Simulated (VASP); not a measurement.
# MnCl2 (Scacchite) (R-3m) in VASP: further runs

MnCl2 (Scacchite) is run at these levels: PBEsol; tasks: single point.

All numbers are computed with VASP 6.6.1; they aren't measurements. Logs are shortened: lines on timing, memory, paths and dates and some standing lists are left out, and cuts for length are marked.

### Step 1. The cell of the first run

The structure is trigonal, space group R-3m (No. 166). The conventional cell has a = 3.758 Å, b = 3.758 Å, c = 17.813 Å, α = 90.00°, β = 90.00°, γ = 120.00°. Within 3.5 Å of Mn (site symmetry -3m) lie 6 Cl at 2.63 Å. Cl (site symmetry 3m) has 3 Mn at 2.63 Å within 3.5 Å.

### Step 2. Single point, PBEsol (volume scaled by 1.06)

File INCAR:

```
SYSTEM = MnCl2
ALGO = Normal
EDIFF = 1E-6
ENCUT = 520
GGA = PS
ISIF = 2
ISMEAR = -1
LASPH = .True.
LCHARG = .False.
LREAL = .False.
LWAVE = .False.
NBANDS = 20
NELM = 100
PREC = Accurate
SIGMA = 0.08
```

File KPOINTS:

```
k-points
0
Gamma
  9 9 9
  0 0 0
```

File POSCAR:

```
MnCl2
1.0
    1.8791464317      1.0849256982      5.9375453359
   -1.8791464317      1.0849256982      5.9375453359
    0.0000000000     -2.1698513964      5.9375453359
Mn Cl
1 2
Direct
    0.0000000000      0.0000000000      0.0000000000
    0.2500000000      0.2500000000      0.2500000000
    0.7500000000      0.7500000000      0.7500000000
```

Potentials or basis: VASP PAW PBE potentials, release 64 (Mn_pv, Cl).

Command:

```bash
> cat potpaw_PBE.64/Mn_pv/POTCAR potpaw_PBE.64/Cl/POTCAR > POTCAR
> mpirun -np 1 vasp_std > vasp.out
```

OUTCAR:

```text
SYSTEM = MnCl2
   EDIFF = 1E-6
   ENCUT = 520
   GGA = PS
   ISIF = 2
   ISMEAR = -1
   LASPH = .True.
   LREAL = .False.
   NELM = 100
   PREC = Accurate

 ion  position               nearest neighbor table
   1  0.000  0.000  0.000-   3 2.63   3 2.63   2 2.63   2 2.63   3 2.63   2 2.63
   2  0.250  0.250  0.250-   1 2.63   1 2.63   1 2.63
   3  0.750  0.750  0.750-   1 2.63   1 2.63   1 2.63

  LATTYP: Found a trigonal (rhomboedric) cell.
 ALAT       =     6.3216057848
 COS(alpha) =     0.8232756376

  Lattice vectors:

 A1 = (   1.8791464317,   1.0849256982,   5.9375453359)
 A2 = (  -1.8791464317,   1.0849256982,   5.9375453359)
 A3 = (   0.0000000000,  -2.1698513964,   5.9375453359)

Analysis of symmetry for initial positions (statically):
=====================================================================
 Subroutine PRICEL returns:
 Original cell was already a primitive cell.

 Routine SETGRP: Setting up the symmetry group for a
 trigonal (rhombohedral) supercell.

 Subroutine GETGRP returns: Found 12 space group operations
 (whereof 12 operations were pure point group operations)
 out of a pool of 12 trial point group operations.

The static configuration has the point symmetry D_3d.

Analysis of symmetry for dynamics (positions and initial velocities):
=====================================================================
 Subroutine PRICEL returns:
 Original cell was already a primitive cell.

 Routine SETGRP: Setting up the symmetry group for a
 trigonal (rhombohedral) supercell.

 Subroutine GETGRP returns: Found 12 space group operations
 (whereof 12 operations were pure point group operations)
 out of a pool of 12 trial point group operations.

The dynamic configuration has the point symmetry D_3d.

 Subroutine INISYM returns: Found 12 space group operations
 (whereof 12 operations are pure point group operations),
 and found     1 'primitive' translations

----------------------------------------------------------------------------------------

                                     Primitive cell

  volume of cell :      72.6305

  direct lattice vectors                    reciprocal lattice vectors
     1.879146432  1.084925698  5.937545336     0.266078253  0.153620351  0.056139922
[... 77 lines left out ...]
   NGXF,Y,Z  is equivalent  to a cutoff of  25.25, 25.25, 25.25 a.u.
 SYSTEM =  MnCl2
   PREC   = accura    normal or accurate (medium, high low for compatibility)
   ISTART =      0    job   : 0-new  1-cont  2-samecut
   ICHARG =      2    charge: 1-file 2-atom 10-const
   ISPIN  =      1    spin polarized calculation?
   LNONCOLLINEAR =      F non collinear calculations
   LSORBIT =      F    spin-orbit coupling
   LASPH  =      T    aspherical Exc in radial PAW
   ENCUT  =  520.0 eV  38.22 Ry    6.18 a.u.  11.75 11.75 11.75*2*pi/ulx,y,z
   NELM   =    100;   NELMIN=  2; NELMDL= -5     # of ELM steps
   EDIFF  = 0.1E-05   stopping-criterion for ELM
   LREAL  =      F    real-space projection
   EDIFFG = 0.1E-04   stopping-criterion for IOM
   NSW    =      0    number of steps for IOM
   IBRION =     -1    ionic relax: 0-MD 1-quasi-New 2-CG
   NFREE  =      0    steps in history (QN), initial steepest desc. (CG)
   ISIF   =      2    stress and relaxation
   ISYM   =      2    0-nonsym 1-usesym 2-fastsym
   POTIM  = 0.5000    time-step for ionic-motion
   TEBEG  =    0.0;   TEEND  =   0.0 temperature during run
   PSTRESS=    0.0 pullay stress
   NELECT =      27.0000    total number of electrons
   NUPDOWN=      -1.0000    fix difference up-down
   EMIN   =  10.00;   EMAX   =-10.00  energy-range for DOS
   EFERMI =   0.00;   METHOD = LEGACY
   ISMEAR =    -1;   SIGMA  =   0.08  broadening in eV -4-tet -1-fermi 0-gaus
   EFERMI_NEDOS =   21; number of points for ismear=-14 and -15
   IALGO  =     38    algorithm
   IMIX   =      4    mixing-type and parameters
     AMIX     =   0.40;   BMIX     =  1.00
     AMIX_MAG =   1.60;   BMIX_MAG =  1.00
  volume/ion in A,a.u.               =      24.21       163.38
  Fermi-wavevector in a.u.,A,eV,Ry     =   1.177127  2.224447 18.852598  1.385627
  Thomas-Fermi vector in A             =   2.313479
   LORBIT       =      0    0 simple, 1 ext, 2 COOP (PROOUT), +10 PAW based schemes
   GGA     = PS    functional components
   LHFCALC =     F    Hartree Fock is set to
   AEXX    =    0.0000 exact exchange contribution
   IVDW    =     0    specifies the selected vdW correction
   LEPSILON=     F    determine dielectric tensor
   LRPA    =     F    only Hartree local field effects (RPA)
 non-spin polarized calculation
  energy-cutoff  :      520.00
  volume of cell :       72.63
 maximum number of plane-waves:      1967
   NGX = 23   NGY = 23   NGZ = 23

 number of electron      26.9999999 magnetization

 Free energy of the ion-electron system (eV)
  ---------------------------------------------------
  ext. energy  EPLUGINS =         0.00000000
  ---------------------------------------------------
  free energy    TOTEN  =       -13.49230739 eV

  energy without entropy =      -13.31538787  energy(sigma->0) =      -13.40384763

 E-fermi :   2.5432     XC(G=0):  -8.9682

 val. band max:        2.5390095162   @ k =  -0.3333   0.1111   0.1111
 cond. band min:       2.8063318277   @ k =  -0.4444   0.3333   0.3333
 fundamental gap:      0.2673223115
 Fermi energy:         2.5431618881

 k-point     1 :       0.0000    0.0000    0.0000
  band No.  band energies     occupation
      1     -45.1716      2.00000
      2     -45.1560      2.00000
      3     -45.1560      2.00000
      4     -13.5280      2.00000
      5     -12.9152      2.00000
      6      -3.0326      2.00000
[... 541 lines left out ...]
     19       9.8616      0.00000
     20      10.7076      0.00000

 [... further k-points ...]
[... 5 lines left out ...]
  --------------------------------------------------------------------------------------
  -------------------------------------------------------------------------------------
  Total       -6.9540150     -6.9540150     -6.0081099      0.0000000      0.0000000     -0.0000000
  in kB     -153.4007198   -153.4007198   -132.5347120      0.0000000      0.0000000     -0.0000000
  external PRESSURE =    -146.4453839 kB  Pullay stress =       0.0000000 kB

 VOLUME and BASIS-vectors are now :
 -----------------------------------------------------------------------------
  energy-cutoff  :      520.00
  volume of cell :       72.63
      direct lattice vectors                 reciprocal lattice vectors
     1.879146432  1.084925698  5.937545336     0.266078253  0.153620351  0.056139922
    -1.879146432  1.084925698  5.937545336    -0.266078253  0.153620351  0.056139922
     0.000000000 -2.169851396  5.937545336     0.000000000 -0.307240702  0.056139922

 POSITION                                       TOTAL-FORCE (eV/Angst)
 -----------------------------------------------------------------------------------
      0.00000      0.00000      0.00000         0.000000      0.000000      0.000000
      0.00000      0.00000      4.45316         0.000000      0.000000      2.094014
      0.00000      0.00000     13.35948         0.000000     -0.000000     -2.094014
 -----------------------------------------------------------------------------------
    total drift:                               -0.000000     -0.000000      0.000000

  FREE ENERGIE OF THE ION-ELECTRON SYSTEM (eV)
  ---------------------------------------------------
  free  energy   TOTEN  =       -13.4923073882 eV

  energy  without entropy=      -13.3153878693  energy(sigma->0) =      -13.40384763
```

It took 4.5 min on 1 thread of AMD EPYC 7R13 (Zen 3), shared host; peak memory 0.34 GiB.

Results:

* Free energy: -13.4923 eV
* Pressure: -14.6 GPa
* Largest force: 2.094 eV/Å

Forces on the atoms (eV/Å):
```
Mn   0.000  0.000  0.000
Cl   0.000  0.000  2.094
Cl   0.000  0.000 -2.094
```

Stress tensor (GPa, compression positive):
```
-15.34   0.00   0.00
  0.00 -15.34   0.00
  0.00   0.00 -13.25
```

Caveat: the PAW data sets were made with another functional, which shifts forces and pressure a little; an odd number of electrons without spin polarisation forces a metal; a magnetic or distorted state may lie lower; the run has no spin polarisation; semilocal functionals often make such compounds metallic where correlation or magnetic order opens a gap, which also shifts bond lengths. Spin polarisation is off, so any magnetic state and its effect on volume and gap are missing.

### Step 3. Single point, PBEsol (volume scaled by 1.12)

File INCAR:

```
PREC = Accurate
ENCUT = 520
EDIFF = 1E-7
ISMEAR = -1
SIGMA = 0.08
LREAL = False
LASPH = True
NELM = 60
ALGO = Normal
ISIF = 2
LWAVE = False
LCHARG = False
GGA = PS
NBANDS = 20
```

File KPOINTS:

```
regular mesh
0
Gamma
  9 9 9
```

File POSCAR:

```
MnCl2
1.0
    1.9139533259      1.1050214679      6.0475247972
   -1.9139533259      1.1050214679      6.0475247972
    0.0000000000     -2.2100429359      6.0475247972
Mn Cl
1 2
Direct
    0.0000000000      0.0000000000      0.0000000000
    0.2500000000      0.2500000000      0.2500000000
    0.7500000000      0.7500000000      0.7500000000
```

Potentials or basis: VASP PAW PBE potentials, release 64 (Mn_pv, Cl).

Command:

```bash
> cat potpaw_PBE.64/Mn_pv/POTCAR potpaw_PBE.64/Cl/POTCAR > POTCAR
> mpirun -np 1 vasp_std > vasp.out
```

OUTCAR:

```text
PREC = Accurate
   ENCUT = 520
   EDIFF = 1E-7
   ISMEAR = -1
   LREAL = False
   LASPH = True
   NELM = 60
   ISIF = 2
   GGA = PS

 ion  position               nearest neighbor table
   1  0.000  0.000  0.000-   3 2.68   3 2.68   2 2.68   2 2.68   3 2.68   2 2.68
   2  0.250  0.250  0.250-   1 2.68   1 2.68   1 2.68
   3  0.750  0.750  0.750-   1 2.68   1 2.68   1 2.68

  LATTYP: Found a trigonal (rhomboedric) cell.
 ALAT       =     6.4386990884
 COS(alpha) =     0.8232756376

  Lattice vectors:

 A1 = (   1.9139533259,   1.1050214679,   6.0475247972)
 A2 = (  -1.9139533259,   1.1050214679,   6.0475247972)
 A3 = (   0.0000000000,  -2.2100429359,   6.0475247972)

Analysis of symmetry for initial positions (statically):
=====================================================================
 Subroutine PRICEL returns:
 Original cell was already a primitive cell.

 Routine SETGRP: Setting up the symmetry group for a
 trigonal (rhombohedral) supercell.

 Subroutine GETGRP returns: Found 12 space group operations
 (whereof 12 operations were pure point group operations)
 out of a pool of 12 trial point group operations.

The static configuration has the point symmetry D_3d.

Analysis of symmetry for dynamics (positions and initial velocities):
=====================================================================
 Subroutine PRICEL returns:
 Original cell was already a primitive cell.

 Routine SETGRP: Setting up the symmetry group for a
 trigonal (rhombohedral) supercell.

 Subroutine GETGRP returns: Found 12 space group operations
 (whereof 12 operations were pure point group operations)
 out of a pool of 12 trial point group operations.

The dynamic configuration has the point symmetry D_3d.

 Subroutine INISYM returns: Found 12 space group operations
 (whereof 12 operations are pure point group operations),
[... 105 lines left out ...]
   ISYM   =      2    0-nonsym 1-usesym 2-fastsym
   POTIM  = 0.5000    time-step for ionic-motion
   TEBEG  =    0.0;   TEEND  =   0.0 temperature during run
   PSTRESS=    0.0 pullay stress
   NELECT =      27.0000    total number of electrons
   NUPDOWN=      -1.0000    fix difference up-down
   EMIN   =  10.00;   EMAX   =-10.00  energy-range for DOS
   EFERMI =   0.00;   METHOD = LEGACY
   ISMEAR =    -1;   SIGMA  =   0.08  broadening in eV -4-tet -1-fermi 0-gaus
   EFERMI_NEDOS =   21; number of points for ismear=-14 and -15
   IALGO  =     38    algorithm
   IMIX   =      4    mixing-type and parameters
     AMIX     =   0.40;   BMIX     =  1.00
     AMIX_MAG =   1.60;   BMIX_MAG =  1.00
  volume/ion in A,a.u.               =      25.58       172.63
  Fermi-wavevector in a.u.,A,eV,Ry     =   1.155719  2.183993 18.173132  1.335687
  Thomas-Fermi vector in A             =   2.292346
   LORBIT       =      0    0 simple, 1 ext, 2 COOP (PROOUT), +10 PAW based schemes
   GGA     = PS    functional components
   LHFCALC =     F    Hartree Fock is set to
   AEXX    =    0.0000 exact exchange contribution
   IVDW    =     0    specifies the selected vdW correction
   LEPSILON=     F    determine dielectric tensor
   LRPA    =     F    only Hartree local field effects (RPA)
 non-spin polarized calculation
  energy-cutoff  :      520.00
  volume of cell :       76.74
 maximum number of plane-waves:      2085
   NGX = 23   NGY = 23   NGZ = 23

 number of electron      27.0000013 magnetization

 Free energy of the ion-electron system (eV)
  ---------------------------------------------------
  ext. energy  EPLUGINS =         0.00000000
  ---------------------------------------------------
  free energy    TOTEN  =       -13.11712234 eV

  energy without entropy =      -12.92865445  energy(sigma->0) =      -13.02288840

 E-fermi :   2.0288     XC(G=0):  -8.7121

 val. band max:        2.0175770673   @ k =  -0.3333   0.1111   0.1111
 cond. band min:       2.2604636906   @ k =  -0.4444   0.3333   0.3333
 fundamental gap:      0.2428866232
 Fermi energy:         2.0288346471

 k-point     1 :       0.0000    0.0000    0.0000
  band No.  band energies     occupation
      1     -45.6777      2.00000
      2     -45.6671      2.00000
      3     -45.6671      2.00000
      4     -13.7606      2.00000
      5     -13.2331      2.00000
      6      -3.2266      2.00000
[... 541 lines left out ...]
     19       9.3820      0.00000
     20      10.1335      0.00000

 [... further k-points ...]
[... 5 lines left out ...]
  --------------------------------------------------------------------------------------
  -------------------------------------------------------------------------------------
  Total       -7.3164445     -7.3164445     -6.3946209      0.0000000      0.0000000      0.0000000
  in kB     -152.7494645   -152.7494646   -133.5040439      0.0000000      0.0000000      0.0000000
  external PRESSURE =    -146.3343243 kB  Pullay stress =       0.0000000 kB

 VOLUME and BASIS-vectors are now :
 -----------------------------------------------------------------------------
  energy-cutoff  :      520.00
  volume of cell :       76.74
      direct lattice vectors                 reciprocal lattice vectors
     1.913953326  1.105021468  6.047524797     0.261239390  0.150826632  0.055118969
    -1.913953326  1.105021468  6.047524797    -0.261239390  0.150826632  0.055118969
     0.000000000 -2.210042936  6.047524797     0.000000000 -0.301653265  0.055118969

 POSITION                                       TOTAL-FORCE (eV/Angst)
 -----------------------------------------------------------------------------------
      0.00000      0.00000      0.00000         0.000000      0.000000     -0.000000
      0.00000     -0.00000      4.53564         0.000000     -0.000000      2.151822
      0.00000     -0.00000     13.60693         0.000000      0.000000     -2.151822
 -----------------------------------------------------------------------------------
    total drift:                               -0.000000      0.000000      0.000000

  FREE ENERGIE OF THE ION-ELECTRON SYSTEM (eV)
  ---------------------------------------------------
  free  energy   TOTEN  =       -13.1171223415 eV

  energy  without entropy=      -12.9286544509  energy(sigma->0) =      -13.02288840
```

stdout:

```text
POSCAR found type information on POSCAR MnCl
 POSCAR found :  2 types and       3 ions
 scaLAPACK will be used
 -----------------------------------------------------------------------------
|                                                                             |
|                                                                             |
|     You enforced a specific xc type in the INCAR file but a different       |
|     I HOPE YOU KNOW WHAT YOU ARE DOING!                                     |
|                                                                             |
 -----------------------------------------------------------------------------

 LDA part: xc-table for (Slater+PW92), standard interpolation
 POSCAR, INCAR and KPOINTS ok, starting setup
 FFT: planning ... GRIDC
 FFT: planning ... GRID_SOFT
 FFT: planning ... GRID
 WAVECAR not read
 entering main loop
```

Wall time 4.7 min (1 thread of AMD EPYC 7R13 (Zen 3), shared host); peak memory 0.35 GiB.

What came out:

* Free energy: -13.1171 eV
* Pressure: -14.6 GPa
* Largest force: 2.152 eV/Å

Forces in eV/Å, atoms in the order of the input:
```
Mn   0.000  0.000  0.000
Cl   0.000  0.000  2.152
Cl   0.000  0.000 -2.152
```

Levels at points of the mesh, in eV from the Fermi level:
```
           k point  band 12  band 13  band 14  band 15  band 16  band 17
(0.00, 0.00, 0.00)    -0.37    -0.37    -0.21     0.43     0.43     2.32
```

Caveat: the PAW data sets were made with another functional, which shifts forces and pressure a little; an odd number of electrons without spin polarisation forces a metal; a magnetic or distorted state may lie lower; the run has no spin polarisation; semilocal functionals often make such compounds metallic where correlation or magnetic order opens a gap, which also shifts bond lengths. Spin polarisation is off, so any magnetic state and its effect on volume and gap are missing.

[end of part 1 of 2]
